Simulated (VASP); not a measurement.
# MnF2 (P4_2/mnm) in VASP: single point with LDA+U

Aim: the single point of MnF2 with LDA+U.

All numbers are computed with VASP 6.6.1; they aren't measurements. Logs are shortened: lines on timing, memory, paths and dates and some standing lists are left out, and cuts for length are marked.

### 1 The cell of the first run

The structure is tetragonal, space group P4_2/mnm (No. 136). Conventional cell: a = 4.874 Å, b = 4.874 Å, c = 3.311 Å, α = 90.00°, β = 90.00°, γ = 90.00°. Mn (site symmetry mmm) has 6 F at 2.10 to 2.13 Å within 2.8 Å. F (site symmetry m2m) has 3 Mn at 2.10 to 2.13 Å and 1 F at 2.68 Å within 2.8 Å.

### 2 Single point, LDA+U, collinear spin, antiferromagnetic start

INCAR reads:

```
SYSTEM = MnF2
PREC = Accurate ; ENCUT = 520
EDIFF = 1E-7 ; ISMEAR = -1
SIGMA = 0.02 ; LREAL = .FALSE.
LASPH = .TRUE. ; NELM = 150
ALGO = Normal ; ISIF = 2
LWAVE = .FALSE. ; LCHARG = .FALSE.
ISPIN = 2 ; MAGMOM = 4.6 -4.6 4.6 -4.6 0.03 -0.03 0.03 -0.03 -0.03 0.03 0.03 -0.03
LORBIT = 11 ; LMAXMIX = 4
LDAU = .TRUE. ; LDAUTYPE = 2
LDAUL = 2 -1 ; LDAUU = 2.4 0
LDAUJ = 0 0 ; LDAUPRINT = 1
NBANDS = 70 ; KPAR = 4
```

KPOINTS reads:

```
regular mesh
0
G
  6 5 8
  0 0 0
```

POSCAR reads:

```
MnF2
1.0
    4.8738000000      0.0000000000      0.0000000000
    0.0000000000      9.7476000000      0.0000000000
    0.0000000000      4.8738000000      3.3107000000
Mn F
4 8
Direct
    0.0000000000      0.0000000000      0.0000000000
    0.0000000000      0.5000000000      0.0000000000
    0.5000000000      0.0000000000      0.5000000000
    0.5000000000      0.5000000000      0.5000000000
    0.3053000000      0.1526500000      0.0000000000
    0.3053000000      0.6526500000      0.0000000000
    0.1947000000      0.1526500000      0.5000000000
    0.1947000000      0.6526500000      0.5000000000
    0.6947000000      0.3473500000      0.0000000000
    0.6947000000      0.8473500000      0.0000000000
    0.8053000000      0.8473500000      0.5000000000
    0.8053000000      0.3473500000      0.5000000000
```

Potentials or basis: VASP PAW LDA potentials, release 64 (Mn_pv, F).

Command:

```sh
$ cat potpaw_LDA.64/Mn_pv/POTCAR potpaw_LDA.64/F/POTCAR > POTCAR
$ mpirun -np 4 vasp_std > vasp.out
```

OUTCAR:

```text
SYSTEM = MnF2
   PREC = Accurate
   ENCUT = 520
   EDIFF = 1E-7
   ISMEAR = -1
   LREAL = .FALSE.
   LASPH = .TRUE.
   NELM = 150
   ISIF = 2
   ISPIN = 2
   LORBIT = 11

 ion  position               nearest neighbor table
   1  0.000  0.000  0.000-   5 2.10  10 2.10   8 2.13  11 2.13   7 2.13  12 2.13
   2  0.000  0.500  0.000-   6 2.10   9 2.10   7 2.13  12 2.13   8 2.13  11 2.13
   3  0.500  0.000  0.500-   7 2.10  11 2.10  10 2.13   6 2.13   5 2.13   9 2.13
   4  0.500  0.500  0.500-   8 2.10  12 2.10   9 2.13   5 2.13   6 2.13  10 2.13
   5  0.305  0.153  0.000-   1 2.10   3 2.13   4 2.13
   6  0.305  0.653  0.000-   2 2.10   4 2.13   3 2.13
   7  0.195  0.153  0.500-   3 2.10   1 2.13   2 2.13
   8  0.195  0.653  0.500-   4 2.10   2 2.13   1 2.13
   9  0.695  0.347  0.000-   2 2.10   3 2.13   4 2.13
  10  0.695  0.847  0.000-   1 2.10   4 2.13   3 2.13
  11  0.805  0.847  0.500-   3 2.10   2 2.13   1 2.13
  12  0.805  0.347  0.500-   4 2.10   1 2.13   2 2.13

  LATTYP: Found a base centered orthorhombic cell.
 ALAT       =     6.6214000000
 B/A-ratio  =     1.4721358021
 C/A-ratio  =     0.7360679010

  Lattice vectors:

 A1 = (   0.0000000000,  -4.8738000000,  -3.3107000000)
 A2 = (   0.0000000000,   4.8738000000,  -3.3107000000)
 A3 = (   4.8738000000,   0.0000000000,   0.0000000000)

Analysis of symmetry for initial positions (statically):
=====================================================================
 Subroutine PRICEL returns following result:

  LATTYP: Found a simple tetragonal cell.
 ALAT       =     4.8738000000
 C/A-ratio  =     0.6792851574
[... 12 lines left out ...]
 Subroutine GETGRP returns: Found  8 space group operations
 (whereof  4 operations were pure point group operations)
 out of a pool of  8 trial point group operations.

The static configuration has the point symmetry C_2h.
 The point group associated with its full space group is D_2h.

Analysis of symmetry for dynamics (positions and initial velocities):
=====================================================================
 Subroutine PRICEL returns following result:

  LATTYP: Found a simple tetragonal cell.
 ALAT       =     4.8738000000
 C/A-ratio  =     0.6792851574
[... 12 lines left out ...]
 Subroutine GETGRP returns: Found  8 space group operations
 (whereof  4 operations were pure point group operations)
 out of a pool of  8 trial point group operations.

The dynamic configuration has the point symmetry C_2h.
 The point group associated with its full space group is D_2h.

Analysis of structural, dynamic, and magnetic symmetry:
=====================================================================
[... 338 lines left out ...]

 val. band max:        2.0868480286   @ k =   0.0000   0.4000   0.0000
 cond. band min:       4.2962588005   @ k =   0.0000   0.0000   0.0000
 fundamental gap:      2.2094107719
 Fermi energy:         2.4841907161

 spin component 1

 k-point     1 :       0.0000    0.0000    0.0000
  band No.  band energies     occupation
      1     -46.5764      1.00000
      2     -46.5764      1.00000
      3     -46.5252      1.00000
      4     -46.5251      1.00000
      5     -46.5189      1.00000
      6     -46.5178      1.00000
[... 3305 lines left out ...]
     65       7.4528      0.00000
     66       7.4528      0.00000

 [... further k-points ...]

 [bands above 66 left out]

------------------------ aborting loop because EDIFF is reached ----------------------------------------

  FORCE on cell =-STRESS in cart. coord.  units (eV):
  Direction    XX          YY          ZZ          XY          YZ          ZX
  --------------------------------------------------------------------------------------
  -------------------------------------------------------------------------------------
  Total       -4.8437771     -4.8431665     -5.8206523      0.0000000      0.0691622      0.0000000
  in kB      -49.3411761    -49.3349566    -59.2921241      0.0000000      0.7045209      0.0000000
  external PRESSURE =     -52.6560856 kB  Pullay stress =       0.0000000 kB

 VOLUME and BASIS-vectors are now :
 -----------------------------------------------------------------------------
  energy-cutoff  :      520.00
  volume of cell :      157.28
      direct lattice vectors                 reciprocal lattice vectors
     4.873800000  0.000000000  0.000000000     0.205178711  0.000000000  0.000000000
     0.000000000  9.747600000  0.000000000     0.000000000  0.102589355 -0.151025463
     0.000000000  4.873800000  3.310700000     0.000000000  0.000000000  0.302050926

 POSITION                                       TOTAL-FORCE (eV/Angst)
 -----------------------------------------------------------------------------------
      0.00000      0.00000      0.00000         0.000000     -0.000000      0.000000
      0.00000      4.87380      0.00000         0.000000     -0.000000      0.000000
      2.43690      2.43690      1.65535         0.000000     -0.000000      0.000000
      2.43690      7.31070      1.65535         0.000000     -0.000000      0.000000
      1.48797      1.48797      0.00000         0.014648      0.014234     -0.027918
      1.48797      6.36177      0.00000         0.014648      0.014234     -0.027918
      0.94893      3.92487      1.65535        -0.014648      0.014234     -0.027918
      0.94893      8.79867      1.65535        -0.014648      0.014234     -0.027918
      3.38583      3.38583      0.00000        -0.014648     -0.014234      0.027918
      3.38583      8.25963      0.00000        -0.014648     -0.014234      0.027918
      3.92487     10.69653      1.65535         0.014648     -0.014234      0.027918
      3.92487      5.82273      1.65535         0.014648     -0.014234      0.027918
 -----------------------------------------------------------------------------------
    total drift:                                0.000000      0.000000      0.000000

  FREE ENERGIE OF THE ION-ELECTRON SYSTEM (eV)
  ---------------------------------------------------
  free  energy   TOTEN  =       -81.3853160977 eV

  energy  without entropy=      -81.3853160977  energy(sigma->0) =      -81.38531610

 total charge

# of ion       s       p       d       tot
------------------------------------------
    1        0.171   6.151   4.955  11.277
    2        0.171   6.151   4.955  11.277
    3        0.171   6.151   4.955  11.277
    4        0.171   6.151   4.955  11.277
    5        1.725   4.343   0.000   6.068
    6        1.725   4.343   0.000   6.068
    7        1.725   4.343   0.000   6.068
    8        1.725   4.343   0.000   6.068
    9        1.725   4.343   0.000   6.068
   10        1.725   4.343   0.000   6.068
   11        1.725   4.343   0.000   6.068
   12        1.725   4.343   0.000   6.068
--------------------------------------------------
tot         14.484  59.348  19.818  93.651

 magnetization (x)

# of ion       s       p       d       tot
------------------------------------------
    1        0.016   0.014   4.567   4.597
    2       -0.016  -0.014  -4.567  -4.597
    3        0.016   0.014   4.567   4.597
    4       -0.016  -0.014  -4.567  -4.597
    5        0.002   0.022   0.000   0.024
    6       -0.002  -0.022   0.000  -0.024
    7        0.002   0.022   0.000   0.024
    8       -0.002  -0.022   0.000  -0.024
    9       -0.002  -0.022   0.000  -0.024
   10        0.002   0.022   0.000   0.024
   11        0.002   0.022   0.000   0.024
   12       -0.002  -0.022   0.000  -0.024
--------------------------------------------------
tot          0.000   0.000   0.000   0.000
```

OSZICAR:

```text
N       E                     dE             d eps       ncg     rms          rms(c)
DAV:   1     0.151714513098E+04    0.15171E+04   -0.59370E+04 24272   0.176E+03
DAV:   2     0.953393487069E+02   -0.14218E+04   -0.13093E+04 24592   0.527E+02
DAV:   3    -0.797873864720E+02   -0.17513E+03   -0.17179E+03 25390   0.198E+02
DAV:   4    -0.851712924711E+02   -0.53839E+01   -0.53529E+01 26650   0.361E+01
DAV:   5    -0.852492890202E+02   -0.77997E-01   -0.77948E-01 26140   0.479E+00    0.289E+01
DAV:   6    -0.802569644033E+02    0.49923E+01   -0.40867E+01 28922   0.347E+01    0.218E+01
DAV:   7    -0.811453480710E+02   -0.88838E+00   -0.32078E+00 24394   0.114E+01    0.147E+01
DAV:   8    -0.796681686848E+02    0.14772E+01   -0.10590E+00 26220   0.663E+00    0.582E+00
DAV:   9    -0.812979009711E+02   -0.16297E+01   -0.26842E-01 28468   0.414E+00    0.143E+00
DAV:  10    -0.813847160052E+02   -0.86815E-01   -0.42152E-02 24628   0.150E+00    0.312E-01
DAV:  11    -0.813855442556E+02   -0.82825E-03   -0.97807E-03 27128   0.429E-01    0.308E-01
DAV:  12    -0.813853195619E+02    0.22469E-03   -0.67023E-04 28694   0.157E-01    0.114E-01
DAV:  13    -0.813853019503E+02    0.17612E-04   -0.13351E-04 25544   0.492E-02    0.880E-02
DAV:  14    -0.813853159057E+02   -0.13955E-04   -0.55936E-05 25220   0.343E-02    0.685E-03
DAV:  15    -0.813853160855E+02   -0.17981E-06   -0.37785E-06 23912   0.110E-02    0.350E-03
DAV:  16    -0.813853160977E+02   -0.12216E-07   -0.11354E-07 17090   0.265E-03
   1 F= -.81385316E+02 E0= -.81385316E+02  d E =-.254250E-10  mag=    -0.0000
```

stdout:

```text
POSCAR found type information on POSCAR MnF
 POSCAR found :  2 types and      12 ions
 scaLAPACK will be used
 LDA part: xc-table for (Slater(with rela. corr.)+CA(PZ))
 , standard interpolation
 -----------------------------------------------------------------------------
|                                                                             |
|           W    W    AA    RRRRR   N    N  II  N    N   GGGG   !!!           |
|           W    W   A  A   R    R  NN   N  II  NN   N  G    G  !!!           |
|           W    W  A    A  R    R  N N  N  II  N N  N  G       !!!           |
|           W WW W  AAAAAA  RRRRR   N  N N  II  N  N N  G  GGG   !            |
|           WW  WW  A    A  R   R   N   NN  II  N   NN  G    G                |
|           W    W  A    A  R    R  N    N  II  N    N   GGGG   !!!           |
|                                                                             |
|     Your reciprocal lattice and k-lattice belong to different lattice       |
|     classes:                                                                |
|                                                                             |
|        The reciprocal lattice is base centered orthorhombic,                |
|        whereas your k-lattice is simple monoclinic.                         |
|                                                                             |
|     Results are often still useful ...                                      |
|                                                                             |
 -----------------------------------------------------------------------------

 POSCAR, INCAR and KPOINTS ok, starting setup
 FFT: planning ... GRIDC
 FFT: planning ... GRID_SOFT
 FFT: planning ... GRID
 WAVECAR not read
 entering main loop
```

Wall time 6.7 min (4 MPI ranks of Intel Xeon 6975P-C (Granite Rapids), shared host); peak memory 1.1 GiB.

Results:

```
Free energy                                           : -81.3853 eV
Pressure                                              : -5.3 GPa
Largest force                                         : 0.035 eV/Å
Band gap on the k mesh                                : 2.21 eV
Net moment                                            : 0.00 μB per cell
Site moments                                          : Mn +4.60, -4.60 (each value once); F +0.02, -0.02 (each value once) μB
Valence electrons inside the program's atomic spheres : Mn 11.28; F 6.07
```

Forces in eV/Å, atoms in the order of the input:
```
Mn   0.000  0.000  0.000
Mn   0.000  0.000  0.000
Mn   0.000  0.000  0.000
Mn   0.000  0.000  0.000
F    0.015  0.014 -0.028
F    0.015  0.014 -0.028
F   -0.015  0.014 -0.028
F   -0.015  0.014 -0.028
F   -0.015 -0.014  0.028
F   -0.015 -0.014  0.028
F    0.015 -0.014  0.028
F    0.015 -0.014  0.028
```

Stress tensor (GPa, compression positive):
```
-4.93  0.00  0.00
 0.00 -4.93  0.07
 0.00  0.07 -5.93
```

Levels at points of the mesh, in eV from the valence-band top:
Spin up:
```csv
k point,band 51,band 52,band 53,band 54,band 55,band 56,band 57,band 58
"(0.00, 0.00, 0.00)",-1.22,-0.90,-0.55,-0.04,2.21,3.55,3.63,3.80
"(0.50, 0.00, 0.00)",-0.73,-0.73,-0.61,-0.61,3.68,3.68,3.86,3.86
"(0.00, 0.00, 0.50)",-0.74,-0.74,-0.71,-0.71,3.68,3.68,3.86,3.86
"(0.50, 0.00, 0.50)",-1.07,-1.07,-0.42,-0.42,3.66,3.66,3.78,3.78
```
Spin down:
| k point | band 51 | band 52 | band 53 | band 54 | band 55 | band 56 | band 57 | band 58 |
| --- | --- | --- | --- | --- | --- | --- | --- | --- |
| (0.00, 0.00, 0.00) | -1.22 | -0.90 | -0.55 | -0.04 | 2.21 | 3.55 | 3.63 | 3.80 |
| (0.50, 0.00, 0.00) | -0.73 | -0.73 | -0.61 | -0.61 | 3.68 | 3.68 | 3.86 | 3.86 |
| (0.00, 0.00, 0.50) | -0.74 | -0.74 | -0.71 | -0.71 | 3.68 | 3.68 | 3.86 | 3.86 |
| (0.50, 0.00, 0.50) | -1.07 | -1.07 | -0.42 | -0.42 | 3.66 | 3.66 | 3.78 | 3.78 |

Eigenvalues of the final occupation matrices:
```
    site  spin  trace               eigenvalues
site 1 d     1   4.78  0.94 0.94 0.94 0.98 0.98
site 1 d     2   0.20  0.02 0.02 0.02 0.07 0.08
site 2 d     1   0.20  0.02 0.02 0.02 0.07 0.08
site 2 d     2   4.78  0.94 0.94 0.94 0.98 0.98
site 3 d     1   4.78  0.94 0.94 0.94 0.98 0.98
site 3 d     2   0.20  0.02 0.02 0.02 0.07 0.08
site 4 d     1   0.20  0.02 0.02 0.02 0.07 0.08
site 4 d     2   4.78  0.94 0.94 0.94 0.98 0.98
```

Caveat: the cell stands under tension. A k mesh can miss the band edges.
